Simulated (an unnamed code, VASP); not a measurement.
## Cross-check of Ge (amorphous Ge) between VASP and the unnamed code

One calculation is typed for both programs; each brings its own data sets. How far apart do they land? Of the first pair: The structure shown is the start of the unnamed-code relaxation below; VASP solves that cell, so the two are compared at the walk's first step.

Calculated with the unnamed code; plane waves, with VASP 6.6.1 beside it; PBE.

**1. Set-up**

The cell holds 60 atoms: 60 Ge. Cell: a = 11.144 Å, b = 11.144 Å, c = 11.144 Å, α = 90.0°, β = 90.0°, γ = 90.0°. It derives from Ge (amorphous Ge). As first built, before any earlier steps moved the atoms or strained the cell (in the runner's words): 61 atoms (61 Ge) placed at random at 5.32 g/cm^3, melted at 3500 K for 10 ps at fixed volume with the Tersoff potential (Tersoff, Phys. Rev. B 39, 5566 (1989)). Quenched from 3500 K to 300 K at 3 K/ps and fixed volume, annealed at 1000 K for 20 ps, held 5 ps, then minimised at fixed cell. Nearest the centre at fractional (0.600, 0.304, 0.496): Ge6 at 2.46 Å, Ge3 at 2.47 Å, Ge23 at 2.53 Å, Ge24 at 2.57 Å, Ge2 at 3.11 Å, Ge27 at 3.33 Å, Ge15 at 3.53 Å, Ge54 at 3.58 Å.

**2. The unnamed code: relaxation, PBE**

The unnamed code runs on its PAW soft_1 files.

The two programs are compared at the cell with which this relaxation starts, whose forces are those of its first step.

input.yaml reads:

```yaml
crystal:
  lattice:
    - [11.1439, 0.0, 0.0]
    - [0.0, 11.1439, 0.0]
    - [0.0, 0.0, 11.1439]
  atoms:
    - { symbol: Ge, position: [0.79599, 0.32759, 0.96986] }
    - { symbol: Ge, position: [0.69862, 0.07663, 0.62459] }
    - { symbol: Ge, position: [0.67956, 0.46751, 0.36835] }
    - { symbol: Ge, position: [0.33386, 0.49064, 0.49377] }
    - { symbol: Ge, position: [0.88358, 0.09416, 0.34691] }
    - { symbol: Ge, position: [0.387, 0.27531, 0.44445] }
    - { symbol: Ge, position: [0.1324, 0.35225, 0.25755] }
    - { symbol: Ge, position: [0.24125, 0.70757, 0.22374] }
    - { symbol: Ge, position: [0.22618, 0.31712, 0.73187] }
    - { symbol: Ge, position: [0.52518, 0.83688, 0.85822] }
    - { symbol: Ge, position: [0.35691, 0.51521, 0.93333] }
    - { symbol: Ge, position: [0.781, 0.86787, 0.57868] }
    - { symbol: Ge, position: [0.51851, 0.95954, 0.40052] }
    - { symbol: Ge, position: [0.05387, 0.66497, 0.65441] }
    - { symbol: Ge, position: [0.87595, 0.45711, 0.46329] }
    - { symbol: Ge, position: [0.53651, 0.577, 0.04628] }
    - { symbol: Ge, position: [0.99686, 0.26885, 0.41792] }
    - { symbol: Ge, position: [0.00099, 0.53476, 0.97523] }
    - { symbol: Ge, position: [0.55734, 0.86519, 0.20853] }
    - { symbol: Ge, position: [0.1088, 0.17594, 0.58984] }
    - { symbol: Ge, position: [0.78389, 0.8338, 0.18999] }
    - { symbol: Ge, position: [0.51221, 0.20339, 0.86081] }
    - { symbol: Ge, position: [0.67278, 0.11792, 0.38956] }
    - { symbol: Ge, position: [0.57794, 0.3624, 0.71863] }
    - { symbol: Ge, position: [0.82006, 0.21597, 0.75857] }
    - { symbol: Ge, position: [0.13443, 0.88439, 0.33472] }
    - { symbol: Ge, position: [0.57835, 0.23126, 0.20783] }
    - { symbol: Ge, position: [0.64872, 0.11691, 0.01847] }
    - { symbol: Ge, position: [0.839, 0.98704, 0.03222] }
    - { symbol: Ge, position: [0.72889, 0.49026, 0.81777] }
    - { symbol: Ge, position: [0.37667, 0.06893, 0.5337] }
    - { symbol: Ge, position: [0.49971, 0.03216, 0.71987] }
    - { symbol: Ge, position: [0.06277, 0.4766, 0.7654] }
    - { symbol: Ge, position: [0.81923, 0.63133, 0.0913] }
    - { symbol: Ge, position: [0.87785, 0.41052, 0.67368] }
    - { symbol: Ge, position: [0.86517, 0.75342, 0.74478] }
    - { symbol: Ge, position: [0.18327, 0.96712, 0.53629] }
    - { symbol: Ge, position: [0.19486, 0.65399, 0.01169] }
    - { symbol: Ge, position: [0.22044, 0.80536, 0.68421] }
    - { symbol: Ge, position: [0.99281, 0.64509, 0.44532] }
    - { symbol: Ge, position: [0.38821, 0.48274, 0.71256] }
    - { symbol: Ge, position: [0.6767, 0.4386, 0.14658] }
    - { symbol: Ge, position: [0.32723, 0.22531, 0.23088] }
    - { symbol: Ge, position: [0.16763, 0.54929, 0.3544] }
    - { symbol: Ge, position: [0.6971, 0.69266, 0.9087] }
    - { symbol: Ge, position: [0.45633, 0.67559, 0.22481] }
    - { symbol: Ge, position: [0.16743, 0.83993, 0.89559] }
    - { symbol: Ge, position: [0.15971, 0.20598, 0.91959] }
    - { symbol: Ge, position: [0.2589, 0.01328, 0.00193] }
    - { symbol: Ge, position: [0.90564, 0.86103, 0.37966] }
    - { symbol: Ge, position: [0.57552, 0.78538, 0.53369] }
    - { symbol: Ge, position: [0.01974, 0.32488, 0.06039] }
    - { symbol: Ge, position: [0.42808, 0.72112, 0.69508] }
    - { symbol: Ge, position: [0.51866, 0.60609, 0.421] }
    - { symbol: Ge, position: [0.35842, 0.30051, 0.0058] }
    - { symbol: Ge, position: [0.47935, 0.9685, 0.02924] }
    - { symbol: Ge, position: [0.95949, 0.90984, 0.86356] }
    - { symbol: Ge, position: [0.01018, 0.10475, 0.77752] }
    - { symbol: Ge, position: [0.97054, 0.12171, 0.14684] }
    - { symbol: Ge, position: [0.1773, 0.05385, 0.19959] }
kpoints:
  mp_grid: { grid: [1, 1, 1] }
hamiltonian:
  xc: pbe
  pseudopotentials: { kind: paw, paw: { folder: soft_1 } }
scf:
  occupations: { method: fermi_dirac, width: 0.05 }
output:
  forces: true
  eigenvalues: true
relax:
  f_tol: 0.05
  max_steps: 90
```

Started as:

```sh
dft run input.yaml --threads 4 --pin off --max-ram 8192MiB --backend cpu --events-out ev --progress --plain --runs-dir out
```

Numbers of over 12 decimals in the logs are rounded to 6 here.

Log:

```text
Engine: dft, aarch64-unknown-linux-gnu
Pseudopotentials: kind: paw
Pseudopotential: Ge, paw, valence charge 14, recommended cutoff 420 eV (normal), soft_1/Ge.paw
Functional definition: PBE
  parameter kappa = 0.804
  parameter beta = 0.066725
  exchange = pbe_x(kappa = kappa, mu = beta*pi^2/3)
  correlation = pbe_c(beta = beta)
Crystal: 60 atoms, lattice volume = 1383.922 Å³
Basis set: ecut = 420 eV, 27081 PW (Γ), exchange–correlation on 150×150×150 points (8 copies of the dense FFT grid, shifted against one another)
Bands: 504, of which v1, the nominal top of the filled ones, is band 420 counted from 1 (419 counted from 0)
Symmetry: 1 space group operations
Space group: P1 (ITA 1), of the structure as read, at distance tolerance 1.1e-4 Å
k-points: 1
Non-local potential: Ge, projectors of the file, l = 0: 2, l = 1: 2, l = 2: 3, l = 3: 1
PAW form: soft (Blöchl's): semilocal exchange-correlation on the pseudo side does not see the compensation charge
PAW one-centre angular grid: Ge, 590 points (default); XC on 64 Gauss nodes
Initial density: superposition of atomic densities (chi_scale 0.1, normalization cell)
Initial wavefunctions: pseudopotential atomic-orbital guess
Functional: x = pbe(κ = 0.804, μ = 0.219515), c = pbe(β = 0.066725)
SCF iter   1: F=—  HF=-257684.300617 eV  |F-HF|=—  |Δ(HF+E_count)|=         —  Δρ=3.05e-2  dr2=1.49e1  ethr=3.10e-3  ⟨swp⟩=6.0  Hψ=1791  notcnv=0
preconditioner: auto → LDOS  [insulator: Δε(μ)=0.179 eV  Ē_g=21.965 eV  σ=0.050 eV  W_gap=0.71  n_scr=364 (ndim 8)  ℏωp=28.9 eV  f_vac=0.029  D(μ)=10.74/eV (n_scr^D=32)  ε∞_Penn≈2.7  β→1.0]
SCF iter   2: F=—  HF=-257683.446368 eV  |F-HF|=—  |Δ(HF+E_count)|=   8.54e-1  Δρ=9.14e-3  dr2=5.42e0  ethr=1.77e-3  ⟨swp⟩=3.0  Hψ=710  notcnv=0  defer=62
SCF iter   3: F=—  HF=-257682.699398 eV  |F-HF|=—  |Δ(HF+E_count)|=   7.47e-1  Δρ=4.00e-3  dr2=9.97e-1  ethr=6.45e-4  ⟨swp⟩=4.0  Hψ=901  notcnv=0  defer=62
SCF iter   4: F=—  HF=-257682.528436 eV  |F-HF|=—  |Δ(HF+E_count)|=   1.71e-1  Δρ=1.27e-3  dr2=8.44e-2  ethr=1.19e-4  ⟨swp⟩=2.0  Hψ=556  notcnv=0  defer=62
SCF iter   5: F=—  HF=-257682.517468 eV  |F-HF|=—  |Δ(HF+E_count)|=   1.10e-2  Δρ=4.39e-4  dr2=1.05e-2  ethr=1.00e-5  ⟨swp⟩=2.0  Hψ=861  notcnv=0  defer=62
SCF iter   6: F=—  HF=-257682.515895 eV  |F-HF|=—  |Δ(HF+E_count)|=   1.57e-3  Δρ=1.73e-4  dr2=1.53e-3  ethr=1.24e-6  ⟨swp⟩=2.0  Hψ=925  notcnv=0  defer=62
SCF iter   7: F=—  HF=-257682.515811 eV  |F-HF|=—  |Δ(HF+E_count)|=   8.36e-5  Δρ=7.23e-5  dr2=2.41e-4  ethr=1.82e-7  ⟨swp⟩=2.0  Hψ=535  notcnv=0  defer=62
SCF iter   8: F=-257682.515753 eV  HF=-257682.515791 eV  |F-HF|=3.84e-5  |Δ(HF+E_count)|=   1.99e-5  Δρ=3.22e-5  dr2=5.19e-5  ethr=7.44e-9  ⟨swp⟩=8.0  Hψ=2437  notcnv=0
SCF 1 converged in 8 iterations: F = -257682.515753 eV  dr2 = 5.19e-5
  greatest PAW one-centre occupation: 0.998 electrons in one spin orbital (limit 2), on the Ge atom at site 5 (counted from 0), in its partial waves of l = 2
relax step   1: F+E_penalty+E_count = -257682.51575288 eV  Δ(F+E_penalty+E_count) = +0.000e0 eV  max|allowed force component| = 5.673e-1 eV/Å  Δτ_max = 0.0000 Å  (8 SCF iters, dr2 threshold 6.25e-5 eV, accepted)
Initial density: handed on by an earlier stage of this run
Initial wavefunctions: those handed on with the density
iter 1 solved again at ethr=2.81e-5 eV; its pass at ethr=3.10e-3 eV (dr2=2.36e-1 eV) is discarded
SCF iter   1: F=—  HF=-257682.974325 eV  |F-HF|=—  |Δ(HF+E_count)|=         —  Δρ=5.06e-3  dr2=2.78e-1  ethr=2.81e-5  ⟨swp⟩=2.0  Hψ=1469  notcnv=0  defer=61
preconditioner: auto → LDOS  [metal: Δε(μ)=0.051 eV  Ē_g=22.092 eV  σ=0.050 eV  W_gap=0.25  n_scr=364 (ndim 8)  ℏωp=28.9 eV  f_vac=0.070  D(μ)=21.36/eV (n_scr^D=92)  β→1.0]
SCF iter   2: F=—  HF=-257682.966999 eV  |F-HF|=—  |Δ(HF+E_count)|=   7.33e-3  Δρ=1.47e-3  dr2=5.81e-2  ethr=2.81e-5  ⟨swp⟩=2.0  Hψ=886  notcnv=0  defer=61
SCF iter   3: F=—  HF=-257682.955600 eV  |F-HF|=—  |Δ(HF+E_count)|=   1.14e-2  Δρ=5.59e-4  dr2=1.75e-2  ethr=6.91e-6  ⟨swp⟩=2.0  Hψ=886  notcnv=0  defer=61
SCF iter   4: F=—  HF=-257682.952257 eV  |F-HF|=—  |Δ(HF+E_count)|=   3.34e-3  Δρ=2.54e-4  dr2=3.39e-3  ethr=2.08e-6  ⟨swp⟩=2.0  Hψ=570  notcnv=0  defer=61
SCF iter   5: F=—  HF=-257682.951910 eV  |F-HF|=—  |Δ(HF+E_count)|=   3.48e-4  Δρ=1.24e-4  dr2=7.62e-4  ethr=4.03e-7  ⟨swp⟩=2.0  Hψ=864  notcnv=0  defer=61
SCF iter   6: F=—  HF=-257682.951811 eV  |F-HF|=—  |Δ(HF+E_count)|=   9.88e-5  Δρ=5.07e-5  dr2=1.24e-4  ethr=9.07e-8  ⟨swp⟩=2.0  Hψ=860  notcnv=0  defer=61
SCF iter   7: F=-257682.951786 eV  HF=-257682.951796 eV  |F-HF|=9.67e-6  |Δ(HF+E_count)|=   1.50e-5  Δρ=2.01e-5  dr2=1.36e-5  ethr=2.39e-9  ⟨swp⟩=8.0  Hψ=2308  notcnv=0
SCF 2 converged in 7 iterations: F = -257682.951786 eV  dr2 = 1.36e-5
  greatest PAW one-centre occupation: 0.998 electrons in one spin orbital (limit 2), on the Ge atom at site 0 (counted from 0), in its partial waves of l = 2
[...]
--- Relaxed structure (16 steps of the walk, 16 accepted, 0 SCFs on fresh bases) ---
  F+E_penalty+E_count = -257684.22428972 eV   max|allowed force component| = 3.198e-2 eV/Å
  atoms:
    - { symbol: Ge, position: [0.745847, 0.314649, 0.963339] }
    - { symbol: Ge, position: [0.705781, 0.076437, 0.633745] }
    - { symbol: Ge, position: [0.685842, 0.443677, 0.345617] }
    - { symbol: Ge, position: [0.338676, 0.469572, 0.493129] }
    - { symbol: Ge, position: [0.881869, 0.083929, 0.329299] }
    - { symbol: Ge, position: [0.402118, 0.259972, 0.422136] }
    - { symbol: Ge, position: [0.107522, 0.362853, 0.255836] }
    - { symbol: Ge, position: [0.245741, 0.708710, 0.231879] }
    - { symbol: Ge, position: [0.208010, 0.319470, 0.723818] }
    - { symbol: Ge, position: [0.541806, 0.849585, 0.853438] }
    - { symbol: Ge, position: [0.348910, 0.515610, 0.933101] }
    - { symbol: Ge, position: [0.786417, 0.873974, 0.561517] }
    - { symbol: Ge, position: [0.540830, 0.938964, 0.405730] }
    - { symbol: Ge, position: [0.047386, 0.662567, 0.645544] }
    - { symbol: Ge, position: [0.867648, 0.436766, 0.469117] }
    - { symbol: Ge, position: [0.505894, 0.514718, 0.085084] }
    - { symbol: Ge, position: [0.992734, 0.257430, 0.416416] }
    - { symbol: Ge, position: [0.00973818, 0.546276, 0.978800] }
    - { symbol: Ge, position: [0.571793, 0.850648, 0.206664] }
    - { symbol: Ge, position: [0.102580, 0.162713, 0.585566] }
    - { symbol: Ge, position: [0.796539, 0.842737, 0.175724] }
    - { symbol: Ge, position: [0.518358, 0.226924, 0.883930] }
    - { symbol: Ge, position: [0.683567, 0.106912, 0.414786] }
    - { symbol: Ge, position: [0.546968, 0.344253, 0.686179] }
[...]
- { symbol: Ge, position: [0.429744, 0.734041, 0.698513] }
    - { symbol: Ge, position: [0.530067, 0.579876, 0.426334] }
    - { symbol: Ge, position: [0.379002, 0.316045, 0.051850] }
    - { symbol: Ge, position: [0.488196, 0.969357, 0.034618] }
    - { symbol: Ge, position: [0.976281, 0.914202, 0.872798] }
    - { symbol: Ge, position: [0.021544, 0.115213, 0.788228] }
    - { symbol: Ge, position: [0.952985, 0.124261, 0.124369] }
    - { symbol: Ge, position: [0.158787, 0.050887, 0.173448] }
```

Run time: 4.6 min. Hardware: 4 threads of Arm Neoverse V2, shared host; peak memory 2.1 GiB.

**3. VASP: single point, PBE, start cell, pair 1**

The same cell, functional, mesh and smearing now go to VASP, with its own data sets.

Lines of VASP's logs that name or quote its potential files are left out.

INCAR reads:

```
SYSTEM = Ge
PREC = Accurate
ENCUT = 410
EDIFF = 1E-06
NELM = 120
ISMEAR = -1
SIGMA = 0.05
LREAL = Auto
ALGO = Normal
GGA = PE
NBANDS = 488
LORBIT = 11
LWAVE = .FALSE.
LCHARG = .FALSE.
ISIF = 2
LASPH = .TRUE.
GGA_COMPAT = .FALSE.
EFERMI = MIDGAP
NCORE = 2
```

POSCAR reads:

```
Ge
1.0
   11.1439000000      0.0000000000      0.0000000000
    0.0000000000     11.1439000000      0.0000000000
    0.0000000000      0.0000000000     11.1439000000
Ge
60
Direct
    0.7959870422      0.3275872899      0.9698579492
    0.6986243595      0.0766338535      0.6245928266
    0.6795556313      0.4675113739      0.3683539874
    0.3338597798      0.4906361328      0.4937678910
    0.8835775626      0.0941591364      0.3469072766
    0.3870009602      0.2753075674      0.4444494297
    0.1324042750      0.3522465205      0.2575489730
    0.2412530622      0.7075709581      0.2237367528
    0.2261775500      0.3171241666      0.7318712479
    0.5251841815      0.8368793690      0.8582183975
    0.3569127505      0.5152056282      0.9333267528
    0.7810012653      0.8678739041      0.5786843026
    0.5185078832      0.9595384022      0.4005240535
    0.0538680354      0.6649736627      0.6544118307
    0.8759500713      0.4571110652      0.4632938199
    0.5365087626      0.5769972810      0.0462764382
    0.9968592683      0.2688466336      0.4179237071
    0.0009870871      0.5347589264      0.9752330872
    0.5573363006      0.8651908219      0.2085266379
    0.1088039196      0.1759437899      0.5898383869
    0.7838907384      0.8338014519      0.1899873473
    0.5122084728      0.2033937849      0.8608117445
    0.6727806244      0.1179210151      0.3895584131
    0.5779395005      0.3623955707      0.7186263337
    0.8200629941      0.2159656853      0.7585674674
    0.1344322903      0.8843941529      0.3347212376
    0.5783522824      0.2312565619      0.2078267034
    0.6487226195      0.1169070074      0.0184675024
    0.8389971195      0.9870422384      0.0322239072
    0.7288920396      0.4902592450      0.8177657732
    0.3766724396      0.0689256006      0.5337000511
    0.4997083606      0.0321610926      0.7198736529
    0.0627697664      0.4766015488      0.7653963155
    0.8192284568      0.6313319394      0.0912965838
    0.8778524574      0.4105205538      0.6736779763
    0.8651728748      0.7534166674      0.7447841420
    0.1832661815      0.9671210259      0.5362933982
    0.1948599682      0.6539900753      0.0116924954
    0.2204434713      0.8053643697      0.6842128878
    0.9928122112      0.6450883443      0.4453198611
    0.3882123853      0.4827394359      0.7125602347
    0.6767020522      0.4385986953      0.1465824352
    0.3272283491      0.2253071187      0.2308796741
    0.1676343111      0.5492870539      0.3544001651
    0.6970988613      0.6926569693      0.9087034162
    0.4563303691      0.6755893359      0.2248135751
    0.1674279202      0.8399303655      0.8955931047
    0.1597106937      0.2059781585      0.9195882949
    0.2589039744      0.0132808083      0.0019293066
    0.9056434462      0.8610271090      0.3796606215
    0.5755166504      0.7853803426      0.5336910776
    0.0197417421      0.3248772871      0.0603917838
    0.4280817308      0.7211209720      0.6950798195
    0.5186604331      0.6060894301      0.4210016242
    0.3584203017      0.3005141826      0.0057968934
    0.4793474457      0.9685029478      0.0292357254
    0.9594935346      0.9098430532      0.8635576414
    0.0101759707      0.1047478890      0.7775195398
    0.9705399366      0.1217078402      0.1468426673
    0.1772987913      0.0538500884      0.1995890128
```

KPOINTS reads:

```
Automatic mesh
0
Gamma
1 1 1
0 0 0
```

PAW data sets: Ge_d (PBE family, release 64).

Started as:

```sh
mpirun -np 8 vasp_gam
```

Log:

```text
[banner, memory and clock lines left out]
running    8 mpi-ranks, on    1 nodes
[...]
LDA part: xc-table for (Slater+PW92), standard interpolation
 POSCAR, INCAR and KPOINTS ok, starting setup
[...]
entering main loop
       N       E                     dE             d eps       ncg     rms          rms(c)
DAV:   1     0.159387343863E+05    0.15939E+05   -0.30175E+05   976   0.486E+03
DAV:   2     0.370091187654E+04   -0.12238E+05   -0.11826E+05   976   0.108E+03
DAV:   3     0.476190976827E+03   -0.32247E+04   -0.30952E+04   984   0.301E+02
DAV:   4    -0.185856484729E+03   -0.66205E+03   -0.60420E+03  1096   0.128E+02
[...]
DAV:  17    -0.254160136728E+03   -0.97829E-05   -0.81487E-05  1168   0.597E-02    0.349E-03
DAV:  18    -0.254160144949E+03   -0.82208E-05   -0.71487E-05  1120   0.290E-02    0.283E-03
DAV:  19    -0.254160144988E+03   -0.38883E-07   -0.51757E-06   824   0.220E-02
   1 F= -.25416014E+03 E0= -.25408831E+03  d E =-.143662E+00
```

Parts of OUTCAR (step 3):

```text
  Total       18.2505734     15.6805305     25.9404320      8.5660841      5.9261895      0.6114212
  in kB       21.1288314     18.1534726     30.0314408      9.9170224      6.8607959      0.7078471
  external PRESSURE =      23.1045816 kB  Pullay stress =       0.0000000 kB

 POSITION                                       TOTAL-FORCE (eV/Angst)
 -----------------------------------------------------------------------------------
      8.87040      3.65060     10.80800        -0.153337     -0.041309     -0.017615
      7.78540      0.85400      6.96040        -0.071316      0.333469     -0.344597
      7.57290      5.20990      4.10490        -0.174935     -0.404807     -0.413129
      3.72050      5.46760      5.50250         0.115200      0.099483      0.074242
      9.84650      1.04930      3.86590        -0.160743      0.205295     -0.004865
      4.31270      3.06800      4.95290         0.402603     -0.171427     -0.057202
      1.47550      3.92540      2.87010         0.067616     -0.054656      0.163246
      2.68850      7.88510      2.49330        -0.165249      0.066368      0.077670
      2.52050      3.53400      8.15590        -0.014361      0.000978     -0.083526
      5.85260      9.32610      9.56390         0.039583      0.012453     -0.070151
      3.97740      5.74140     10.40090         0.025602     -0.015592      0.077539
      8.70340      9.67150      6.44880         0.002729      0.035397      0.046430
      5.77820     10.69300      4.46340         0.121422      0.111708     -0.128456
      0.60030      7.41040      7.29270        -0.096616      0.026418      0.166077
[...]
-----------------------------------------------------------------------------------
    total drift:                               -0.011140      0.002457     -0.010223

  FREE ENERGIE OF THE ION-ELECTRON SYSTEM (eV)
  ---------------------------------------------------
  free  energy   TOTEN  =      -254.1601449878 eV

  energy  without entropy=     -254.0164827012  energy(sigma->0) =     -254.08831384

[... 3 further parts left out ...]
[key lines of the parts left out:]
E-fermi :   4.6063
```

The run ends at a pressure of 2.31 GPa, with forces up to 0.60 eV/Å.

**4. Side by side**

Known differences besides the potentials themselves: the cutoff is 420 eV in the unnamed code and 410 eV in VASP (PREC = Accurate, projectors in real space). Total energies have different zeros and are not compared.

Forces on 10 of the 60 atoms, those with the largest forces and the largest differences (eV/Å; atoms numbered as in POSCAR):

```csv
atom,"unnamed code x, y, z","VASP x, y, z"
Ge2,"-0.073, 0.336, -0.346","-0.071, 0.333, -0.345"
Ge3,"-0.177, -0.406, -0.414","-0.175, -0.405, -0.413"
Ge6,"0.401, -0.170, -0.056","0.403, -0.171, -0.057"
Ge8,"-0.169, 0.072, 0.075","-0.165, 0.066, 0.078"
Ge15,"-0.083, -0.567, 0.152","-0.089, -0.569, 0.155"
Ge23,"-0.286, 0.176, 0.481","-0.280, 0.173, 0.481"
Ge30,"-0.241, 0.138, 0.333","-0.242, 0.137, 0.331"
Ge36,"0.066, 0.065, 0.046","0.067, 0.073, 0.044"
Ge40,"-0.092, 0.259, -0.135","-0.087, 0.254, -0.134"
Ge41,"0.157, 0.256, 0.142","0.158, 0.252, 0.142"
```

The forces differ by 2.4 meV/Å r.m.s., which is 1.8 % of the r.m.s. force of 0.135 eV/Å (both taken over all components).

**5. The unnamed code: relaxation, PBE**

This run makes the geometry at which the two programs are then compared.

The structure compared here is the end of the unnamed-code relaxation.

This is the run of step 2 again, met here at its other cell.

(Continued in part 2 of 2.)

[Lines on the potential files, build, host, timing and source positions are cut from VASP's logs without a mark.]

[Logs are printed without paths, hosts, clocks, repeated set-up lines and the standing remarks that a program may print on its own settings, such as how far it seeks lower states.]

[Hosts, paths, dates, database ids (printed as entryN), source tags and the programs' standing remarks are cut or masked in the printed files.]

[VASP runs that did not converge can be left out without a line of their own.]
